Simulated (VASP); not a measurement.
# Si (I4_1/amd) in VASP: single point with PBE

Aim: the single point of Si with PBE.

All numbers are computed with VASP 6.6.1; they aren't measurements. Logs are shortened: lines on timing, memory, paths and dates and some standing lists are left out, and cuts for length are marked.

### 1 The cell of the first run

Symmetry: I4_1/amd, No. 141, tetragonal system. The conventional cell has a = 4.812 Å, b = 4.812 Å, c = 2.652 Å, α = 90.00°, β = 90.00°, γ = 90.00°. Si (site symmetry -4m2) has 10 Si at 2.50 to 3.12 Å within 3.3 Å.

### 2 Single point, PBE

INCAR reads:

```
PREC = Accurate ; ENCUT = 520
EDIFF = 1E-7 ; ISMEAR = -1
SIGMA = 0.05 ; LREAL = F
LASPH = T ; NELM = 80
ALGO = Normal ; ISIF = 2
LWAVE = F ; LCHARG = F
GGA = PE ; NBANDS = 11
```

KPOINTS reads:

```
regular mesh
0
Gamma
  13 13 13
```

POSCAR reads:

```
Si
1.0
   -2.4057988576      2.4058127122      1.3260364925
    2.4057988576     -2.4058127122      1.3260364925
    2.4057988576      2.4058127122     -1.3260364925
Si
2
Direct
    0.8749901665      0.1249901665      0.7500000000
    0.1250098335      0.8750098335      0.2500000000
```

Potentials or basis: VASP PAW PBE potentials, release 64 (Si).

Launch:

```console
> cat potpaw_PBE.64/Si/POTCAR > POTCAR
> mpirun -np 1 vasp_std > vasp.out
```

OUTCAR:

```text
PREC = Accurate
   ENCUT = 520
   EDIFF = 1E-7
   ISMEAR = -1
   LREAL = F
   LASPH = T
   NELM = 80
   ISIF = 2
   GGA = PE

 ion  position               nearest neighbor table
   1  0.875  0.125  0.750-   2 2.50   2 2.50   2 2.50   2 2.50   2 3.12   2 3.12   2 3.12   2 3.12

   2  0.125  0.875  0.250-   1 2.50   1 2.50   1 2.50   1 2.50   1 3.12   1 3.12   1 3.12   1 3.12

  LATTYP: Found a body centered tetragonal cell.
 ALAT       =     4.8115977152
 C/A-ratio  =     0.5511834409

  Lattice vectors:

 A1 = (  -2.4057988576,   2.4058127122,   1.3260364925)
 A2 = (   2.4057988576,  -2.4058127122,   1.3260364925)
 A3 = (   2.4057988576,   2.4058127122,  -1.3260364925)

Analysis of symmetry for initial positions (statically):
=====================================================================
 Subroutine PRICEL returns:
 Original cell was already a primitive cell.

 Routine SETGRP: Setting up the symmetry group for a
 body centered tetragonal supercell.

 Subroutine GETGRP returns: Found  8 space group operations
 (whereof  4 operations were pure point group operations)
 out of a pool of 16 trial point group operations.

The static configuration has the point symmetry C_2h.
 The point group associated with its full space group is D_2h.

Analysis of symmetry for dynamics (positions and initial velocities):
=====================================================================
 Subroutine PRICEL returns:
 Original cell was already a primitive cell.

 Routine SETGRP: Setting up the symmetry group for a
 body centered tetragonal supercell.

 Subroutine GETGRP returns: Found  8 space group operations
 (whereof  4 operations were pure point group operations)
 out of a pool of 16 trial point group operations.

The dynamic configuration has the point symmetry C_2h.
 The point group associated with its full space group is D_2h.

 Subroutine INISYM returns: Found  8 space group operations
 (whereof  4 operations are pure point group operations),
 and found     1 'primitive' translations

----------------------------------------------------------------------------------------

                                     Primitive cell

  volume of cell :      30.6999

  direct lattice vectors                    reciprocal lattice vectors
    -2.405798858  2.405812712  1.326036493     0.000000000  0.207829977  0.377063529
     2.405798858 -2.405812712  1.326036493     0.207831174  0.000000000  0.377063529
     2.405798858  2.405812712 -1.326036493     0.207831174  0.207829977  0.000000000

  length of vectors
     3.651599065  3.651599065  3.651599065     0.430546402  0.430546980  0.293916818

  position of ions in fractional coordinates (direct lattice)
     0.874990166  0.124990166  0.750000000
     0.125009834  0.875009834  0.250000000

  ion indices of the primitive-cell ions
   primitive index   ion index
                 1           1
                 2           2

----------------------------------------------------------------------------------------

 KPOINTS: regular mesh

Automatic generation of k-mesh.
 Grid dimensions read from file:
 generate k-points for:   13   13   13

 Generating k-lattice:

  Cartesian coordinates                     Fractional coordinates (reciprocal lattice)
     0.000000000  0.015986921  0.029004887     0.076923077 -0.000000000  0.000000000
     0.015987013  0.000000000  0.029004887     0.000000000  0.076923077  0.000000000
     0.015987013  0.015986921  0.000000000     0.000000000 -0.000000000  0.076923077

  Length of vectors
     0.033118954  0.033118998  0.022608986

  Shift w.r.t. Gamma in fractional coordinates (k-lattice)
     0.000000000  0.000000000  0.000000000

 Subroutine IBZKPT returns following result:
 ===========================================

 Found    343 irreducible k-points:

 Following reciprocal coordinates:
            Coordinates               Weight
  0.000000  0.000000  0.000000      1.000000
  0.076923  0.000000  0.000000      4.000000
  0.076923  0.000000 -0.076923      4.000000
  0.153846 -0.000000  0.000000      4.000000
  0.153846  0.000000 -0.153846      4.000000
  0.230769 -0.000000  0.000000      4.000000
[... 16 lines left out ...]
  0.461538  0.076923  0.000000      8.000000
 -0.461538  0.000000 -0.461538      8.000000
 [... further k-points ...]
   k-points           NKPTS =    343   k-points in BZ     NKDIM =    343   number of bands    NBANDS=     11
   number of dos      NEDOS =    301   number of ions     NIONS =      2
   total plane-waves  NPLWV =  21952
   dimension x,y,z NGX =    28 NGY =   28 NGZ =   28
   dimension x,y,z NGXF=    56 NGYF=   56 NGZF=   56
   ions per type =               2
   NGX,Y,Z   is equivalent  to a cutoff of  12.75, 12.75, 12.75 a.u.
   NGXF,Y,Z  is equivalent  to a cutoff of  25.50, 25.50, 25.50 a.u.
 SYSTEM =  unknown system
   PREC   = accura    normal or accurate (medium, high low for compatibility)
   ISTART =      0    job   : 0-new  1-cont  2-samecut
   ICHARG =      2    charge: 1-file 2-atom 10-const
   ISPIN  =      1    spin polarized calculation?
   LNONCOLLINEAR =      F non collinear calculations
   LSORBIT =      F    spin-orbit coupling
   LASPH  =      T    aspherical Exc in radial PAW
   ENCUT  =  520.0 eV  38.22 Ry    6.18 a.u.   6.79  6.79  6.79*2*pi/ulx,y,z
   NELM   =     80;   NELMIN=  2; NELMDL= -5     # of ELM steps
   EDIFF  = 0.1E-06   stopping-criterion for ELM
   LREAL  =      F    real-space projection
   EDIFFG = 0.1E-05   stopping-criterion for IOM
   NSW    =      0    number of steps for IOM
   IBRION =     -1    ionic relax: 0-MD 1-quasi-New 2-CG
   NFREE  =      0    steps in history (QN), initial steepest desc. (CG)
   ISIF   =      2    stress and relaxation
   ISYM   =      2    0-nonsym 1-usesym 2-fastsym
   POTIM  = 0.5000    time-step for ionic-motion
   TEBEG  =    0.0;   TEEND  =   0.0 temperature during run
   PSTRESS=    0.0 pullay stress
   NELECT =       8.0000    total number of electrons
   NUPDOWN=      -1.0000    fix difference up-down
   EMIN   =  10.00;   EMAX   =-10.00  energy-range for DOS
   EFERMI =   0.00;   METHOD = LEGACY
   ISMEAR =    -1;   SIGMA  =   0.05  broadening in eV -4-tet -1-fermi 0-gaus
   EFERMI_NEDOS =   21; number of points for ismear=-14 and -15
   IALGO  =     38    algorithm
   IMIX   =      4    mixing-type and parameters
     AMIX     =   0.40;   BMIX     =  1.00
     AMIX_MAG =   1.60;   BMIX_MAG =  1.00
  volume/ion in A,a.u.               =      15.35       103.59
  Fermi-wavevector in a.u.,A,eV,Ry     =   1.045665  1.976021 14.876822  1.093416
  Thomas-Fermi vector in A             =   2.180470
   LORBIT       =      0    0 simple, 1 ext, 2 COOP (PROOUT), +10 PAW based schemes
   GGA     = PE    functional components
   LHFCALC =     F    Hartree Fock is set to
   AEXX    =    0.0000 exact exchange contribution
   IVDW    =     0    specifies the selected vdW correction
   LEPSILON=     F    determine dielectric tensor
   LRPA    =     F    only Hartree local field effects (RPA)
 non-spin polarized calculation
  energy-cutoff  :      520.00
  volume of cell :       30.70
 maximum number of plane-waves:       844
   NGX = 13   NGY = 13   NGZ = 13

 number of electron       7.9999999 magnetization

 Free energy of the ion-electron system (eV)
  ---------------------------------------------------
  ext. energy  EPLUGINS =         0.00000000
  ---------------------------------------------------
  free energy    TOTEN  =       -10.27504096 eV

  energy without entropy =      -10.26903233  energy(sigma->0) =      -10.27203664

 E-fermi :   9.0427     XC(G=0): -10.8781

 val. band max:        9.0396376918   @ k =   0.4615  -0.0769  -0.3077
 cond. band min:       9.0486777007   @ k =   0.1538  -0.0000   0.0000
 fundamental gap:      0.0090400089
 Fermi energy:         9.0426587212

 k-point     1 :       0.0000    0.0000    0.0000
  band No.  band energies     occupation
      1      -4.6150      2.00000
      2       6.5779      2.00000
      3       6.5779      2.00000
      4       6.9768      2.00000
      5      10.6684      0.00000
      6      16.5961      0.00000
      7      17.8676      0.00000
      8      17.8677      0.00000
      9      18.2946      0.00000
     10      19.2011      0.00000
     11      19.6409      0.00000

 k-point     2 :       0.0769    0.0000    0.0000
  band No.  band energies     occupation
      1      -4.4571      2.00000
      2       6.0014      2.00000
      3       6.5136      2.00000
      4       7.8238      2.00000
      5      11.0219      0.00000
      6      15.6312      0.00000
      7      16.4093      0.00000
      8      17.5933      0.00000
      9      17.6644      0.00000
     10      18.9409      0.00000
     11      20.6693      0.00000

 k-point     3 :       0.0769    0.0000   -0.0769
  band No.  band energies     occupation
      1      -4.4571      2.00000
      2       6.0014      2.00000
      3       6.5136      2.00000
      4       7.8239      2.00000
      5      11.0219      0.00000
      6      15.6312      0.00000
      7      16.4093      0.00000
      8      17.5933      0.00000
      9      17.6644      0.00000
     10      18.9409      0.00000
     11      20.6693      0.00000
[... 267 lines left out ...]
 k-point    23 :       0.4615    0.0769    0.0000
  band No.  band energies     occupation
      1       1.3363      2.00000
      2       2.6710      2.00000
      3       5.8723      2.00000
      4       7.2324      2.00000
      5       8.3227      2.00000
      6      10.8198      0.00000
      7      12.7646      0.00000
      8      15.3246      0.00000
      9      17.8856      0.00000
     10      19.9828      0.00000
     11      20.9135      0.00000

 k-point    24 :      -0.4615    0.0000   -0.4615
  band No.  band energies     occupation
      1       1.3363      2.00000
      2       2.6710      2.00000
      3       5.8722      2.00000
      4       7.2323      2.00000
      5       8.3226      2.00000
      6      10.8199      0.00000
      7      12.7646      0.00000
      8      15.3247      0.00000
      9      17.8855      0.00000
     10      19.9830      0.00000
     11      20.9135      0.00000

 [... further k-points ...]

------------------------ aborting loop because EDIFF is reached ----------------------------------------

  FORCE on cell =-STRESS in cart. coord.  units (eV):
  Direction    XX          YY          ZZ          XY          YZ          ZX
  --------------------------------------------------------------------------------------
  -------------------------------------------------------------------------------------
  Total       -0.0126918     -0.0127094     -0.0079900      0.0000000      0.0000000      0.0000000
  in kB       -0.6623668     -0.6632819     -0.4169872      0.0000000      0.0000000      0.0000000
  external PRESSURE =      -0.5808786 kB  Pullay stress =       0.0000000 kB

 VOLUME and BASIS-vectors are now :
 -----------------------------------------------------------------------------
  energy-cutoff  :      520.00
  volume of cell :       30.70
      direct lattice vectors                 reciprocal lattice vectors
    -2.405798858  2.405812712  1.326036493     0.000000000  0.207829977  0.377063529
     2.405798858 -2.405812712  1.326036493     0.207831174  0.000000000  0.377063529
     2.405798858  2.405812712 -1.326036493     0.207831174  0.207829977  0.000000000

 POSITION                                       TOTAL-FORCE (eV/Angst)
 -----------------------------------------------------------------------------------
     -0.00000      3.60872      0.33148        -0.000000     -0.000000      0.000021
      2.40580     -1.20291      0.99455         0.000000      0.000000     -0.000021
 -----------------------------------------------------------------------------------
    total drift:                               -0.000000     -0.000000     -0.000000

  FREE ENERGIE OF THE ION-ELECTRON SYSTEM (eV)
  ---------------------------------------------------
  free  energy   TOTEN  =       -10.2750409574 eV

  energy  without entropy=      -10.2690323315  energy(sigma->0) =      -10.27203664
```

It took 57 s on 1 thread of Intel Xeon Platinum 8488C (Sapphire Rapids), shared host; peak memory 0.22 GiB.

Results:

| Item | Value |
| --- | --- |
| Free energy | -10.2750 eV |
| Pressure | -0.1 GPa |
| Band gap on the k mesh | zero (band 4 reaches 11.01 eV, above the bottom of band 5 at 5.13 eV) |

Levels at points of the mesh, in eV from the Fermi level:
```tsv
k point	band 2	band 3	band 4	band 5	band 6	band 7
(0.00, 0.00, 0.00)	-2.46	-2.46	-2.07	1.63	7.55	8.82
```
